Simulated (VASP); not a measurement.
# SiC2N4 (Pn-3m) in VASP: notebook

Runs on SiC2N4. Level: PBEsol. Tasks: single point.

All numbers are computed with VASP 6.6.1; they aren't measurements. Logs are shortened: lines on timing, memory, paths and dates and some standing lists are left out, and cuts for length are marked.

### Step 1. The cell of the first run

The structure is cubic, space group Pn-3m (No. 224). Conventional cell: a = 6.391 Å, b = 6.391 Å, c = 6.391 Å, α = 90.00°, β = 90.00°, γ = 90.00°. Within 2.1 Å of Si (site symmetry -43m) lie 4 N at 1.59 Å. Within 1.6 Å of C (site symmetry -3m) lie 2 N at 1.17 Å. Within 1.6 Å of N (site symmetry 3m) lie 1 C at 1.17 Å and 1 Si at 1.59 Å.

### Step 2. Single point, PBEsol (18.64 Å³/atom)

The input, INCAR:

```
SYSTEM = SiC2N4
ALGO = Normal
EDIFF = 1E-6
ENCUT = 520
GGA = PS
ISIF = 2
ISMEAR = 0
LASPH = .TRUE.
LCHARG = .TRUE.
LELF = .TRUE.
LREAL = .FALSE.
LVHAR = .TRUE.
LWAVE = .FALSE.
NBANDS = 45
NELM = 80
PREC = Accurate
SIGMA = 0.02
```

The input, KPOINTS:

```
k-points
0
G
  4 4 4
  0 0 0
```

The input, POSCAR:

```
SiC2N4
1.0
    6.3908307240      0.0000000000      0.0000000000
    0.0000000000      6.3908307240      0.0000000000
    0.0000000000      0.0000000000      6.3908307240
Si C N
2 4 8
Direct
    0.5000000000      0.5000000000      0.5000000000
    0.0000000000      0.0000000000      0.0000000000
    0.7500000000      0.2500000000      0.2500000000
    0.2500000000      0.2500000000      0.7500000000
    0.7500000000      0.7500000000      0.7500000000
    0.2500000000      0.7500000000      0.2500000000
    0.1440911275      0.8559088725      0.1440911275
    0.6440911275      0.6440911275      0.6440911275
    0.8559088725      0.8559088725      0.8559088725
    0.3559088725      0.6440911275      0.3559088725
    0.3559088725      0.3559088725      0.6440911275
    0.6440911275      0.3559088725      0.3559088725
    0.1440911275      0.1440911275      0.8559088725
    0.8559088725      0.1440911275      0.1440911275
```

Potentials or basis: VASP PAW PBE potentials, release 64 (Si, C, N).

On the command line:

```
> cat potpaw_PBE.64/Si/POTCAR potpaw_PBE.64/C/POTCAR potpaw_PBE.64/N/POTCAR > POTCAR
> mpirun -np 1 vasp_std > vasp.out
```

OUTCAR:

```text
SYSTEM = SiC2N4
   EDIFF = 1E-6
   ENCUT = 520
   GGA = PS
   ISIF = 2
   ISMEAR = 0
   LASPH = .TRUE.
   LREAL = .FALSE.
   NELM = 80
   PREC = Accurate

 ion  position               nearest neighbor table
   1  0.500  0.500  0.500-   8 1.59  10 1.59  11 1.59  12 1.59
   2  0.000  0.000  0.000-   7 1.59   9 1.59  13 1.59  14 1.59
   3  0.750  0.250  0.250-  12 1.17  14 1.17
   4  0.250  0.250  0.750-  11 1.17  13 1.17
   5  0.750  0.750  0.750-   8 1.17   9 1.17
   6  0.250  0.750  0.250-   7 1.17  10 1.17
   7  0.144  0.856  0.144-   6 1.17   2 1.59
   8  0.644  0.644  0.644-   5 1.17   1 1.59
   9  0.856  0.856  0.856-   5 1.17   2 1.59
  10  0.356  0.644  0.356-   6 1.17   1 1.59
  11  0.356  0.356  0.644-   4 1.17   1 1.59
  12  0.644  0.356  0.356-   3 1.17   1 1.59
  13  0.144  0.144  0.856-   4 1.17   2 1.59
  14  0.856  0.144  0.144-   3 1.17   2 1.59

  LATTYP: Found a simple cubic cell.
 ALAT       =     6.3908307240

  Lattice vectors:

 A1 = (   6.3908307240,   0.0000000000,   0.0000000000)
 A2 = (   0.0000000000,   6.3908307240,   0.0000000000)
 A3 = (   0.0000000000,   0.0000000000,   6.3908307240)

Analysis of symmetry for initial positions (statically):
=====================================================================
 Subroutine PRICEL returns:
 Original cell was already a primitive cell.

 Routine SETGRP: Setting up the symmetry group for a
 simple cubic supercell.

 Subroutine GETGRP returns: Found 48 space group operations
 (whereof 24 operations were pure point group operations)
 out of a pool of 48 trial point group operations.

The static configuration has the point symmetry T_d .
 The point group associated with its full space group is O_h .

Analysis of symmetry for dynamics (positions and initial velocities):
=====================================================================
 Subroutine PRICEL returns:
 Original cell was already a primitive cell.

 Routine SETGRP: Setting up the symmetry group for a
 simple cubic supercell.

 Subroutine GETGRP returns: Found 48 space group operations
 (whereof 24 operations were pure point group operations)
 out of a pool of 48 trial point group operations.

The dynamic configuration has the point symmetry T_d .
 The point group associated with its full space group is O_h .

 Subroutine INISYM returns: Found 48 space group operations
 (whereof 24 operations are pure point group operations),
 and found     1 'primitive' translations

----------------------------------------------------------------------------------------

                                     Primitive cell

  volume of cell :     261.0189

  direct lattice vectors                    reciprocal lattice vectors
     6.390830724  0.000000000  0.000000000     0.156474180  0.000000000  0.000000000
     0.000000000  6.390830724  0.000000000     0.000000000  0.156474180  0.000000000
     0.000000000  0.000000000  6.390830724     0.000000000  0.000000000  0.156474180

  length of vectors
     6.390830724  6.390830724  6.390830724     0.156474180  0.156474180  0.156474180

  position of ions in fractional coordinates (direct lattice)
     0.500000000  0.500000000  0.500000000
     0.000000000  0.000000000  0.000000000
     0.750000000  0.250000000  0.250000000
     0.250000000  0.250000000  0.750000000
     0.750000000  0.750000000  0.750000000
     0.250000000  0.750000000  0.250000000
     0.144091127  0.855908873  0.144091127
     0.644091127  0.644091127  0.644091127
     0.855908873  0.855908873  0.855908873
     0.355908873  0.644091127  0.355908873
     0.355908873  0.355908873  0.644091127
     0.644091127  0.355908873  0.355908873
     0.144091127  0.144091127  0.855908873
     0.855908873  0.144091127  0.144091127

  ion indices of the primitive-cell ions
   primitive index   ion index
                 1           1
                 2           2
                 3           3
                 4           4
                 5           5
                 6           6
                 7           7
                 8           8
                 9           9
                10          10
                11          11
                12          12
                13          13
                14          14

----------------------------------------------------------------------------------------

 KPOINTS: k-points

Automatic generation of k-mesh.
 Grid dimensions read from file:
 generate k-points for:    4    4    4

 Generating k-lattice:

  Cartesian coordinates                     Fractional coordinates (reciprocal lattice)
     0.039118545  0.000000000  0.000000000     0.250000000  0.000000000  0.000000000
     0.000000000  0.039118545  0.000000000     0.000000000  0.250000000  0.000000000
     0.000000000  0.000000000  0.039118545     0.000000000  0.000000000  0.250000000

  Length of vectors
     0.039118545  0.039118545  0.039118545

  Shift w.r.t. Gamma in fractional coordinates (k-lattice)
     0.000000000  0.000000000  0.000000000

 Subroutine IBZKPT returns following result:
 ===========================================

 Found     10 irreducible k-points:

 Following reciprocal coordinates:
            Coordinates               Weight
  0.000000  0.000000  0.000000      1.000000
  0.250000  0.000000  0.000000      6.000000
  0.500000  0.000000  0.000000      3.000000
  0.250000  0.250000  0.000000     12.000000
  0.500000  0.250000  0.000000     12.000000
  0.500000  0.500000  0.000000      3.000000
  0.250000  0.250000  0.250000      8.000000
  0.500000  0.250000  0.250000     12.000000
  0.500000  0.500000  0.250000      6.000000
  0.500000  0.500000  0.500000      1.000000
   k-points           NKPTS =     10   k-points in BZ     NKDIM =     10   number of bands    NBANDS=     45
   number of dos      NEDOS =    301   number of ions     NIONS =     14
   total plane-waves  NPLWV = 110592
   dimension x,y,z NGX =    48 NGY =   48 NGZ =   48
   dimension x,y,z NGXF=    96 NGYF=   96 NGZF=   96
   ions per type =               2   4   8
   NGX,Y,Z   is equivalent  to a cutoff of  12.49, 12.49, 12.49 a.u.
   NGXF,Y,Z  is equivalent  to a cutoff of  24.97, 24.97, 24.97 a.u.
 SYSTEM =  SiC2N4
   PREC   = accura    normal or accurate (medium, high low for compatibility)
   ISTART =      0    job   : 0-new  1-cont  2-samecut
   ICHARG =      2    charge: 1-file 2-atom 10-const
   ISPIN  =      1    spin polarized calculation?
   LNONCOLLINEAR =      F non collinear calculations
   LSORBIT =      F    spin-orbit coupling
   LASPH  =      T    aspherical Exc in radial PAW
   ENCUT  =  520.0 eV  38.22 Ry    6.18 a.u.  11.88 11.88 11.88*2*pi/ulx,y,z
   NELM   =     80;   NELMIN=  2; NELMDL= -5     # of ELM steps
   EDIFF  = 0.1E-05   stopping-criterion for ELM
   LREAL  =      F    real-space projection
   EDIFFG = 0.1E-04   stopping-criterion for IOM
   NSW    =      0    number of steps for IOM
   IBRION =     -1    ionic relax: 0-MD 1-quasi-New 2-CG
   NFREE  =      0    steps in history (QN), initial steepest desc. (CG)
   ISIF   =      2    stress and relaxation
   ISYM   =      2    0-nonsym 1-usesym 2-fastsym
   POTIM  = 0.5000    time-step for ionic-motion
   TEBEG  =    0.0;   TEEND  =   0.0 temperature during run
   PSTRESS=    0.0 pullay stress
   NELECT =      64.0000    total number of electrons
   NUPDOWN=      -1.0000    fix difference up-down
   EMIN   =  10.00;   EMAX   =-10.00  energy-range for DOS
   EFERMI =   0.00;   METHOD = LEGACY
   ISMEAR =     0;   SIGMA  =   0.02  broadening in eV -4-tet -1-fermi 0-gaus
   EFERMI_NEDOS =   21; number of points for ismear=-14 and -15
   IALGO  =     38    algorithm
   IMIX   =      4    mixing-type and parameters
     AMIX     =   0.40;   BMIX     =  1.00
     AMIX_MAG =   1.60;   BMIX_MAG =  1.00
  volume/ion in A,a.u.               =      18.64       125.82
  Fermi-wavevector in a.u.,A,eV,Ry     =   1.024655  1.936316 14.284990  1.049917
  Thomas-Fermi vector in A             =   2.158453
   LORBIT       =      0    0 simple, 1 ext, 2 COOP (PROOUT), +10 PAW based schemes
   GGA     = PS    functional components
   LHFCALC =     F    Hartree Fock is set to
   AEXX    =    0.0000 exact exchange contribution
   IVDW    =     0    specifies the selected vdW correction
   LEPSILON=     F    determine dielectric tensor
   LRPA    =     F    only Hartree local field effects (RPA)
 non-spin polarized calculation
 Gauss-broadening in eV      SIGMA  =   0.02
  energy-cutoff  :      520.00
  volume of cell :      261.02
 maximum number of plane-waves:      7088
 NGX is ok and might be reduce to    48
   NGX = 23   NGY = 23   NGZ = 23

 number of electron      63.9999986 magnetization

 Free energy of the ion-electron system (eV)
  ---------------------------------------------------
  ext. energy  EPLUGINS =         0.00000000
  ---------------------------------------------------
  free energy    TOTEN  =      -119.95883225 eV

  energy without entropy =     -119.95883225  energy(sigma->0) =     -119.95883225

 E-fermi :  -0.9894     XC(G=0):  -6.7582

 val. band max:       -1.0865759512   @ k =   0.0000   0.0000   0.0000
 cond. band min:       3.3544057457   @ k =   0.0000   0.0000   0.0000
 fundamental gap:      4.4409816970
 Fermi energy:        -0.9893958170

 k-point     1 :       0.0000    0.0000    0.0000
  band No.  band energies     occupation
      1     -19.9034      2.00000
      2     -19.3891      2.00000
      3     -19.3891      2.00000
      4     -19.3891      2.00000
      5     -18.5052      2.00000
      6     -17.5860      2.00000
[... 36 lines left out ...]
     43       6.9773      0.00000
     44       6.9773      0.00000
[... 381 lines left out ...]
      3     -19.3959      2.00000
      4     -19.3959      2.00000
      5     -18.5106      2.00000
      6     -17.5854      2.00000
[... 36 lines left out ...]
     43       6.7162      0.00000
     44       7.0049      0.00000
 [bands above 44 left out]

------------------------ aborting loop because EDIFF is reached ----------------------------------------

  FORCE on cell =-STRESS in cart. coord.  units (eV):
  Direction    XX          YY          ZZ          XY          YZ          ZX
  --------------------------------------------------------------------------------------
  -------------------------------------------------------------------------------------
  Total       28.9765968     28.9765968     28.9765968      0.0000000      0.0000000     -0.0000000
  in kB      177.8631656    177.8631656    177.8631656      0.0000000      0.0000000     -0.0000000
  external PRESSURE =     177.8631656 kB  Pullay stress =       0.0000000 kB

 VOLUME and BASIS-vectors are now :
 -----------------------------------------------------------------------------
  energy-cutoff  :      520.00
  volume of cell :      261.02
      direct lattice vectors                 reciprocal lattice vectors
     6.390830724  0.000000000  0.000000000     0.156474180  0.000000000  0.000000000
     0.000000000  6.390830724  0.000000000     0.000000000  0.156474180  0.000000000
     0.000000000  0.000000000  6.390830724     0.000000000  0.000000000  0.156474180

 POSITION                                       TOTAL-FORCE (eV/Angst)
 -----------------------------------------------------------------------------------
      3.19542      3.19542      3.19542        -0.000000      0.000000      0.000000
      0.00000      0.00000      0.00000        -0.000000      0.000000      0.000000
      4.79312      1.59771      1.59771        -0.000000      0.000000      0.000000
      1.59771      1.59771      4.79312        -0.000000      0.000000      0.000000
      4.79312      4.79312      4.79312        -0.000000      0.000000      0.000000
      1.59771      4.79312      1.59771        -0.000000      0.000000      0.000000
      0.92086      5.46997      0.92086        -0.127969      0.127969     -0.127969
      4.11628      4.11628      4.11628        -0.127969     -0.127969     -0.127969
      5.46997      5.46997      5.46997         0.127969      0.127969      0.127969
      2.27455      4.11628      2.27455         0.127969     -0.127969      0.127969
      2.27455      2.27455      4.11628         0.127969      0.127969     -0.127969
      4.11628      2.27455      2.27455        -0.127969      0.127969      0.127969
      0.92086      0.92086      5.46997        -0.127969     -0.127969      0.127969
      5.46997      0.92086      0.92086         0.127969     -0.127969     -0.127969
 -----------------------------------------------------------------------------------
    total drift:                               -0.000000      0.000000     -0.000000

  FREE ENERGIE OF THE ION-ELECTRON SYSTEM (eV)
  ---------------------------------------------------
  free  energy   TOTEN  =      -119.9588322507 eV

  energy  without entropy=     -119.9588322507  energy(sigma->0) =     -119.95883225
```

Run time: 80 s. Hardware: 1 thread of AMD EPYC 9R45 (Zen 5), shared host; peak memory 0.32 GiB.

What came out:

```yaml
Free_energy: -119.9588 eV
Pressure: 17.8 GPa
Largest_force: 0.222 eV/Å
Band_gap_on_the_k_mesh: 4.44 eV
```

Forces on the atoms (eV/Å):
```
Si   0.000  0.000  0.000
Si   0.000  0.000  0.000
C    0.000  0.000  0.000
C    0.000  0.000  0.000
C    0.000  0.000  0.000
C    0.000  0.000  0.000
N   -0.128  0.128 -0.128
N   -0.128 -0.128 -0.128
N    0.128  0.128  0.128
N    0.128 -0.128  0.128
N    0.128  0.128 -0.128
N   -0.128  0.128  0.128
N   -0.128 -0.128  0.128
N    0.128 -0.128 -0.128
```

Caveat: the cell stands under pressure; the PAW data sets were made with another functional, which shifts forces and pressure a little.

### Step 3. Single point, PBEsol (19.28 Å³/atom)

This run uses another cell than the first one, of 19.28 Å³/atom.

The input, INCAR:

```
ALGO = Normal
EDIFF = 1E-7
ENCUT = 520
GGA = PS
ISIF = 2
ISMEAR = 0
LASPH = T
LCHARG = F
LREAL = F
LWAVE = F
NBANDS = 45
NELM = 60
PREC = Accurate
SIGMA = 0.02
```

The input, KPOINTS:

```
k-points
0
Gamma
  4 4 4
```

The input, POSCAR:

```
SiC2N4
1.0
    6.4626438215      0.0000000000      0.0000000000
    0.0000000000      6.4626438215      0.0000000000
    0.0000000000      0.0000000000      6.4626438215
Si C N
2 4 8
Direct
    0.5000000000      0.5000000000      0.5000000000
    0.0000000000      0.0000000000      0.0000000000
    0.7500000000      0.2500000000      0.2500000000
    0.2500000000      0.2500000000      0.7500000000
    0.7500000000      0.7500000000      0.7500000000
    0.2500000000      0.7500000000      0.2500000000
    0.1444315980      0.8555684020      0.1444315980
    0.6444315980      0.6444315980      0.6444315980
    0.8555684020      0.8555684020      0.8555684020
    0.3555684020      0.6444315980      0.3555684020
    0.3555684020      0.3555684020      0.6444315980
    0.6444315980      0.3555684020      0.3555684020
    0.1444315980      0.1444315980      0.8555684020
    0.8555684020      0.1444315980      0.1444315980
```

Potentials or basis: VASP PAW PBE potentials, release 64 (Si, C, N).

On the command line:

```
> cat potpaw_PBE.64/Si/POTCAR potpaw_PBE.64/C/POTCAR potpaw_PBE.64/N/POTCAR > POTCAR
> mpirun -np 1 vasp_std > vasp.out
```

Wall time 81 s (1 thread of AMD EPYC 9R45 (Zen 5), shared host); peak memory 0.33 GiB.

It converged, with:

- Free energy: -120.7920 eV
- Pressure: 12.3 GPa
- Largest force: 0.193 eV/Å
- Band gap on the k mesh: 4.41 eV (least direct gap 4.42 eV)

Forces in eV/Å, atoms in the order of the input:
```
Si   0.000  0.000  0.000
Si   0.000  0.000  0.000
C    0.000  0.000  0.000
C    0.000  0.000  0.000
C    0.000  0.000  0.000
C    0.000  0.000  0.000
N   -0.111  0.111 -0.111
N   -0.111 -0.111 -0.111
N    0.111  0.111  0.111
N    0.111 -0.111  0.111
N    0.111  0.111 -0.111
N   -0.111  0.111  0.111
N   -0.111 -0.111  0.111
N    0.111 -0.111 -0.111
```

Levels at points of the mesh, in eV from the valence-band top:
```tsv
k point	band 30	band 31	band 32	band 33	band 34	band 35
(0.00, 0.00, 0.00)	0.00	0.00	0.00	4.49	4.57	4.57
(0.50, 0.00, 0.00)	-0.91	-0.55	-0.55	4.88	4.88	5.25
(0.50, 0.50, 0.00)	-0.94	-0.56	-0.56	4.95	4.95	5.13
(0.50, 0.50, 0.50)	-0.03	-0.03	-0.03	4.44	4.44	4.44
```

Caveat: the cell stands under pressure; the PAW data sets were made with another functional, which shifts forces and pressure a little.

(Continued in part 2 of 2.)
